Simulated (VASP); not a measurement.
# ZnPt (Cmmm) in VASP: notebook

Runs on ZnPt. Level: PBEsol. Tasks: single point.

Program: VASP 6.6.1. These are calculated values, not measurements. Logs are shortened: lines on timing, memory, paths and dates and some standing lists are left out, and cuts for length are marked.

## (1) The cell of the first run

Symmetry: Cmmm, No. 65, orthorhombic system. The conventional cell has a = 3.848 Å, b = 4.253 Å, c = 3.510 Å, α = 90.00°, β = 90.00°, γ = 90.00°. Within 3.6 Å of Zn (site symmetry mmm) lie 8 Pt at 2.60 to 2.76 Å and 6 Zn at 2.87 to 3.51 Å. Within 3.6 Å of Pt (site symmetry mmm) lie 8 Zn at 2.60 to 2.76 Å and 6 Pt at 2.87 to 3.51 Å.

## (2) Single point, PBEsol (strain -0.1000 x Voigt [0, 0, 0, 0, 0, 1])

INCAR

```
PREC     = Accurate       # precision mode
ENCUT    = 520            # plane-wave cutoff, eV
EDIFF    = 1E-7           # SCF threshold, eV
ISMEAR   = 0              # smearing method
SIGMA    = 0.15           # smearing width, eV
LREAL    = F              # projectors in reciprocal space
LASPH    = T              # aspherical terms in the spheres
NELM     = 80             # most SCF steps
ALGO     = Fast           # electronic algorithm
ISIF     = 2              # what is computed and relaxed
LWAVE    = F              # write WAVECAR
LCHARG   = F              # write CHGCAR
GGA      = PS             # functional
NBANDS   = 18             # bands
```

KPOINTS

```
Automatic mesh
0
Gamma
  16 16 14
```

POSCAR

```
ZnPt
1.0
    2.8640000000     -0.1432000000      0.0000000000
   -0.1432000000      2.8640000000      0.0000000000
    0.0000000000      0.0000000000      3.5100000000
Zn Pt
1 1
Direct
    0.5000000000      0.5000000000      0.5000000000
    0.0000000000      0.0000000000      0.0000000000
```

Potentials or basis: VASP PAW PBE potentials, release 64 (Zn, Pt).

The run is started by

```sh
> cat potpaw_PBE.64/Zn/POTCAR potpaw_PBE.64/Pt/POTCAR > POTCAR
> mpirun -np 1 vasp_std > vasp.out
```

OUTCAR:

```text
PREC = Accurate
   ENCUT = 520
   EDIFF = 1E-7
   ISMEAR = 0
   LREAL = F
   LASPH = T
   NELM = 80
   ISIF = 2
   GGA = PS

 ion  position               nearest neighbor table
   1  0.500  0.500  0.500-   2 2.60   2 2.60   2 2.60   2 2.60   2 2.76   2 2.76   2 2.76   2 2.76

   2  0.000  0.000  0.000-   1 2.60   1 2.60   1 2.60   1 2.60   1 2.76   1 2.76   1 2.76   1 2.76

  LATTYP: Found a base centered orthorhombic cell.
 ALAT       =     3.8477922605
 B/A-ratio  =     1.1052631579
 C/A-ratio  =     0.9122114091

  Lattice vectors:

 A1 = (   2.8640000000,  -0.1432000000,   0.0000000000)
 A2 = (  -0.1432000000,   2.8640000000,   0.0000000000)
 A3 = (   0.0000000000,   0.0000000000,   3.5100000000)

Analysis of symmetry for initial positions (statically):
=====================================================================
 Subroutine PRICEL returns:
 Original cell was already a primitive cell.

 Routine SETGRP: Setting up the symmetry group for a
 base centered orthorhombic supercell.

 Subroutine GETGRP returns: Found  8 space group operations
 (whereof  8 operations were pure point group operations)
 out of a pool of  8 trial point group operations.

The static configuration has the point symmetry D_2h.

Analysis of symmetry for dynamics (positions and initial velocities):
=====================================================================
 Subroutine PRICEL returns:
 Original cell was already a primitive cell.

 Routine SETGRP: Setting up the symmetry group for a
 base centered orthorhombic supercell.

 Subroutine GETGRP returns: Found  8 space group operations
 (whereof  8 operations were pure point group operations)
 out of a pool of  8 trial point group operations.

The dynamic configuration has the point symmetry D_2h.

 Subroutine INISYM returns: Found  8 space group operations
 (whereof  8 operations are pure point group operations),
 and found     1 'primitive' translations

----------------------------------------------------------------------------------------

                                     Primitive cell

  volume of cell :      28.7188

  direct lattice vectors                    reciprocal lattice vectors
     2.864000000 -0.143200000  0.000000000     0.350037104  0.017501855  0.000000000
    -0.143200000  2.864000000  0.000000000     0.017501855  0.350037104  0.000000000
     0.000000000  0.000000000  3.510000000     0.000000000  0.000000000  0.284900285

  length of vectors
     2.867577765  2.867577765  3.510000000     0.350474377  0.350474377  0.284900285

  position of ions in fractional coordinates (direct lattice)
     0.500000000  0.500000000  0.500000000
     0.000000000  0.000000000  0.000000000

  ion indices of the primitive-cell ions
   primitive index   ion index
                 1           1
                 2           2

----------------------------------------------------------------------------------------

 KPOINTS: Automatic mesh

Automatic generation of k-mesh.
 Grid dimensions read from file:
 generate k-points for:   16   16   14

 Generating k-lattice:

  Cartesian coordinates                     Fractional coordinates (reciprocal lattice)
     0.021877319  0.001093866  0.000000000     0.062500000  0.000000000  0.000000000
     0.001093866  0.021877319  0.000000000     0.000000000  0.062500000  0.000000000
     0.000000000  0.000000000  0.020350020     0.000000000  0.000000000  0.071428571

  Length of vectors
     0.021904649  0.021904649  0.020350020

  Shift w.r.t. Gamma in fractional coordinates (k-lattice)
     0.000000000  0.000000000  0.000000000

 Subroutine IBZKPT returns following result:
 ===========================================

 Found    584 irreducible k-points:

 Following reciprocal coordinates:
            Coordinates               Weight
  0.000000  0.000000  0.000000      1.000000
  0.062500 -0.000000  0.000000      4.000000
  0.125000 -0.000000  0.000000      4.000000
  0.187500  0.000000  0.000000      4.000000
  0.250000 -0.000000  0.000000      4.000000
  0.312500 -0.000000  0.000000      4.000000
[... 16 lines left out ...]
 -0.125000  0.062500  0.000000      4.000000
 -0.062500  0.062500  0.000000      2.000000
 [... further k-points ...]
   k-points           NKPTS =    584   k-points in BZ     NKDIM =    584   number of bands    NBANDS=     18
   number of dos      NEDOS =    301   number of ions     NIONS =      2
   total plane-waves  NPLWV =  16128
   dimension x,y,z NGX =    24 NGY =   24 NGZ =   28
   dimension x,y,z NGXF=    48 NGYF=   48 NGZF=   56
   ions per type =               1   1
   NGX,Y,Z   is equivalent  to a cutoff of  13.91, 13.91, 13.26 a.u.
   NGXF,Y,Z  is equivalent  to a cutoff of  27.83, 27.83, 26.52 a.u.
 SYSTEM =  unknown system
   PREC   = accura    normal or accurate (medium, high low for compatibility)
   ISTART =      0    job   : 0-new  1-cont  2-samecut
   ICHARG =      2    charge: 1-file 2-atom 10-const
   ISPIN  =      1    spin polarized calculation?
   LNONCOLLINEAR =      F non collinear calculations
   LSORBIT =      F    spin-orbit coupling
   LASPH  =      T    aspherical Exc in radial PAW
   ENCUT  =  520.0 eV  38.22 Ry    6.18 a.u.   5.33  5.33  6.53*2*pi/ulx,y,z
   NELM   =     80;   NELMIN=  2; NELMDL= -5     # of ELM steps
   EDIFF  = 0.1E-06   stopping-criterion for ELM
   LREAL  =      F    real-space projection
   EDIFFG = 0.1E-05   stopping-criterion for IOM
   NSW    =      0    number of steps for IOM
   IBRION =     -1    ionic relax: 0-MD 1-quasi-New 2-CG
   NFREE  =      0    steps in history (QN), initial steepest desc. (CG)
   ISIF   =      2    stress and relaxation
   ISYM   =      2    0-nonsym 1-usesym 2-fastsym
   POTIM  = 0.5000    time-step for ionic-motion
   TEBEG  =    0.0;   TEEND  =   0.0 temperature during run
   PSTRESS=    0.0 pullay stress
   NELECT =      22.0000    total number of electrons
   NUPDOWN=      -1.0000    fix difference up-down
   EMIN   =  10.00;   EMAX   =-10.00  energy-range for DOS
   EFERMI =   0.00;   METHOD = LEGACY
   ISMEAR =     0;   SIGMA  =   0.15  broadening in eV -4-tet -1-fermi 0-gaus
   EFERMI_NEDOS =   21; number of points for ismear=-14 and -15
   IALGO  =     68    algorithm
   IMIX   =      4    mixing-type and parameters
     AMIX     =   0.40;   BMIX     =  1.00
     AMIX_MAG =   1.60;   BMIX_MAG =  1.00
  volume/ion in A,a.u.               =      14.36        96.90
  Fermi-wavevector in a.u.,A,eV,Ry     =   1.497938  2.830692 30.528982  2.243817
  Thomas-Fermi vector in A             =   2.609761
   LORBIT       =      0    0 simple, 1 ext, 2 COOP (PROOUT), +10 PAW based schemes
   GGA     = PS    functional components
   LHFCALC =     F    Hartree Fock is set to
   AEXX    =    0.0000 exact exchange contribution
   IVDW    =     0    specifies the selected vdW correction
   LEPSILON=     F    determine dielectric tensor
   LRPA    =     F    only Hartree local field effects (RPA)
 non-spin polarized calculation
 RMM-DIIS sequential band-by-band and
 Gauss-broadening in eV      SIGMA  =   0.15
  energy-cutoff  :      520.00
  volume of cell :       28.72
 maximum number of plane-waves:       801
 NGX is ok and might be reduce to    24
   NGX = 11   NGY = 11   NGZ = 13

 number of electron      22.0000016 magnetization

 Free energy of the ion-electron system (eV)
  ---------------------------------------------------
  ext. energy  EPLUGINS =         0.00000000
  ---------------------------------------------------
  free energy    TOTEN  =        -9.61729666 eV

  energy without entropy =       -9.61209294  energy(sigma->0) =       -9.61469480

 E-fermi :   7.2383     XC(G=0): -12.9828

 val. band max:        7.2229512617   @ k =   0.4375   0.3750   0.1429
 cond. band min:       7.2401113617   @ k =   0.4375   0.4375   0.0714
 fundamental gap:      0.0171601000
 Fermi energy:         7.2382675937

 k-point     1 :       0.0000    0.0000    0.0000
  band No.  band energies     occupation
      1      -3.1830      2.00000
      2      -0.4745      2.00000
      3      -0.3814      2.00000
      4       0.1833      2.00000
      5       0.4749      2.00000
      6       0.5474      2.00000
[... 10 lines left out ...]
     17      23.0055      0.00000
     18      24.7908      0.00000

 k-point     2 :       0.0625   -0.0000    0.0000
  band No.  band energies     occupation
      1      -3.0960      2.00000
      2      -0.4480      2.00000
      3      -0.3604      2.00000
      4       0.1869      2.00000
      5       0.4711      2.00000
      6       0.5410      2.00000
[... 10 lines left out ...]
     17      23.4936      0.00000
     18      24.8327      0.00000

 k-point     3 :       0.1250   -0.0000    0.0000
  band No.  band energies     occupation
      1      -2.8391      2.00000
      2      -0.3795      2.00000
      3      -0.2947      2.00000
      4       0.1954      2.00000
      5       0.4624      2.00000
      6       0.5228      2.00000
[... 10 lines left out ...]
     17      24.8510      0.00000
     18      25.0469      0.00000

 k-point     4 :       0.1875    0.0000    0.0000
  band No.  band energies     occupation
      1      -2.4242      2.00000
      2      -0.2922      2.00000
      3      -0.1827      2.00000
      4       0.2020      2.00000
      5       0.4569      2.00000
      6       0.4963      2.00000
[... 10 lines left out ...]
     17      24.4890      0.00000
     18      26.4512      0.00000

 k-point     5 :       0.2500   -0.0000    0.0000
  band No.  band energies     occupation
      1      -1.8726      2.00000
      2      -0.1992      2.00000
      3      -0.0415      2.00000
      4       0.1997      2.00000
      5       0.4631      2.00000
      6       0.4669      2.00000
[... 10 lines left out ...]
     17      23.5280      0.00000
     18      25.7350      0.00000

 k-point     6 :       0.3125   -0.0000    0.0000
  band No.  band energies     occupation
      1      -1.2217      2.00000
      2      -0.1064      2.00000
      3       0.1047      2.00000
      4       0.1878      2.00000
      5       0.4412      2.00000
      6       0.4819      2.00000
[... 10 lines left out ...]
     17      22.2366      0.00000
     18      24.1918      0.00000

 k-point     7 :       0.3750    0.0000    0.0000
  band No.  band energies     occupation
      1      -0.5563      2.00000
      2      -0.0112      2.00000
      3       0.1724      2.00000
      4       0.2465      2.00000
      5       0.4263      2.00000
      6       0.5060      2.00000
[... 10 lines left out ...]
     17      20.8558      0.00000
     18      22.7841      0.00000

 k-point     8 :       0.4375    0.0000    0.0000
  band No.  band energies     occupation
      1      -0.1452      2.00000
      2       0.1353      2.00000
      3       0.1606      2.00000
      4       0.3902      2.00000
      5       0.4875      2.00000
      6       0.5254      2.00000
[... 10 lines left out ...]
     17      21.0160      0.00000
     18      22.1792      0.00000
[... 229 lines left out ...]
     17      20.9096      0.00000
     18      21.6448      0.00000

 k-point    20 :      -0.3125    0.0625    0.0000
  band No.  band energies     occupation
      1      -1.2338      2.00000
      2      -0.0896      2.00000
      3       0.0734      2.00000
      4       0.1281      2.00000
      5       0.4455      2.00000
      6       0.4622      2.00000
[... 10 lines left out ...]
     17      22.2775      0.00000
     18      23.1216      0.00000

 k-point    21 :      -0.2500    0.0625    0.0000
  band No.  band energies     occupation
      1      -1.8653      2.00000
      2      -0.1870      2.00000
      3      -0.0462      2.00000
      4       0.1320      2.00000
      5       0.4484      2.00000
      6       0.4640      2.00000
[... 10 lines left out ...]
     17      23.5950      0.00000
     18      24.8305      0.00000

 k-point    22 :      -0.1875    0.0625    0.0000
  band No.  band energies     occupation
      1      -2.3966      2.00000
      2      -0.2850      2.00000
      3      -0.1700      2.00000
      4       0.1382      2.00000
      5       0.4703      2.00000
      6       0.4736      2.00000
[... 10 lines left out ...]
     17      24.6495      0.00000
     18      26.0265      0.00000

 k-point    23 :      -0.1250    0.0625    0.0000
  band No.  band energies     occupation
      1      -2.7912      2.00000
      2      -0.3717      2.00000
      3      -0.2723      2.00000
      4       0.1481      2.00000
      5       0.4769      2.00000
      6       0.5030      2.00000
[... 10 lines left out ...]
     17      24.9463      0.00000
     18      25.0344      0.00000

 k-point    24 :      -0.0625    0.0625    0.0000
  band No.  band energies     occupation
      1      -3.0283      2.00000
      2      -0.4321      2.00000
      3      -0.3369      2.00000
      4       0.1638      2.00000
      5       0.4786      2.00000
      6       0.5273      2.00000
[... 10 lines left out ...]
     17      23.5202      0.00000
     18      24.9384      0.00000

 [... further k-points ...]

------------------------ aborting loop because EDIFF is reached ----------------------------------------

  FORCE on cell =-STRESS in cart. coord.  units (eV):
  Direction    XX          YY          ZZ          XY          YZ          ZX
  --------------------------------------------------------------------------------------
  -------------------------------------------------------------------------------------
  Total       -0.8363808     -0.8363808     -0.5155457      0.9953108      0.0000000      0.0000000
  in kB      -46.6604127    -46.6604127    -28.7615132     55.5268769      0.0000000      0.0000000
  external PRESSURE =     -40.6941128 kB  Pullay stress =       0.0000000 kB

 VOLUME and BASIS-vectors are now :
 -----------------------------------------------------------------------------
  energy-cutoff  :      520.00
  volume of cell :       28.72
      direct lattice vectors                 reciprocal lattice vectors
     2.864000000 -0.143200000  0.000000000     0.350037104  0.017501855  0.000000000
    -0.143200000  2.864000000  0.000000000     0.017501855  0.350037104  0.000000000
     0.000000000  0.000000000  3.510000000     0.000000000  0.000000000  0.284900285

 POSITION                                       TOTAL-FORCE (eV/Angst)
 -----------------------------------------------------------------------------------
      1.36040      1.36040      1.75500         0.000000     -0.000000      0.000000
      0.00000      0.00000      0.00000        -0.000000      0.000000      0.000000
 -----------------------------------------------------------------------------------
    total drift:                                0.000000      0.000000     -0.000000

  FREE ENERGIE OF THE ION-ELECTRON SYSTEM (eV)
  ---------------------------------------------------
  free  energy   TOTEN  =        -9.6172966590 eV

  energy  without entropy=       -9.6120929396  energy(sigma->0) =       -9.61469480
```

Run time: 5.8 min. Hardware: 1 thread of Oxide Virtual Turin-like, shared host; peak memory 0.38 GiB.

What came out:

```yaml
Free_energy: -9.6173 eV
Pressure: -4.1 GPa
Band_gap_on_the_k_mesh: zero (bands 11 and 12 overlap by 4.61 eV)
```

Levels at points of the mesh, in eV from the Fermi level:
```tsv
k point	band 7	band 8	band 9	band 10	band 11	band 12	band 13	band 14	band 15	band 16
(0.00, 0.00, 0.00)	-4.52	-3.95	-1.50	-1.46	-1.02	2.41	8.35	8.57	8.90	15.25
(0.50, 0.00, 0.00)	-4.30	-4.26	-4.12	-2.52	-1.63	1.17	9.11	9.74	11.50	12.15
(0.50, 0.50, 0.00)	-2.70	-2.61	-2.35	-1.15	0.13	0.46	4.30	6.49	8.96	11.04
(0.00, 0.00, 0.50)	-5.92	-4.85	-2.62	-2.17	-1.93	-1.09	12.49	13.50	13.76	14.04
(0.50, 0.00, 0.50)	-4.21	-2.02	-1.87	-1.61	-1.30	-1.16	3.09	4.27	12.64	14.94
(0.50, 0.50, 0.50)	-5.27	-4.87	-1.30	0.14	2.38	4.28	5.91	6.08	6.39	6.49
```

Caveat: the cell differs from its parent crystal (strain -0.1000 x Voigt [0, 0, 0, 0, 0, 1]); the cell stands under tension; the PAW data sets were made with another functional, which shifts forces and pressure a little; spin-orbit coupling is left out, which moves the levels of the heavy elements.

[end of part 1 of 2]

The gap in the log of VASP goes by the Fermi energy; the results here count the filled bands.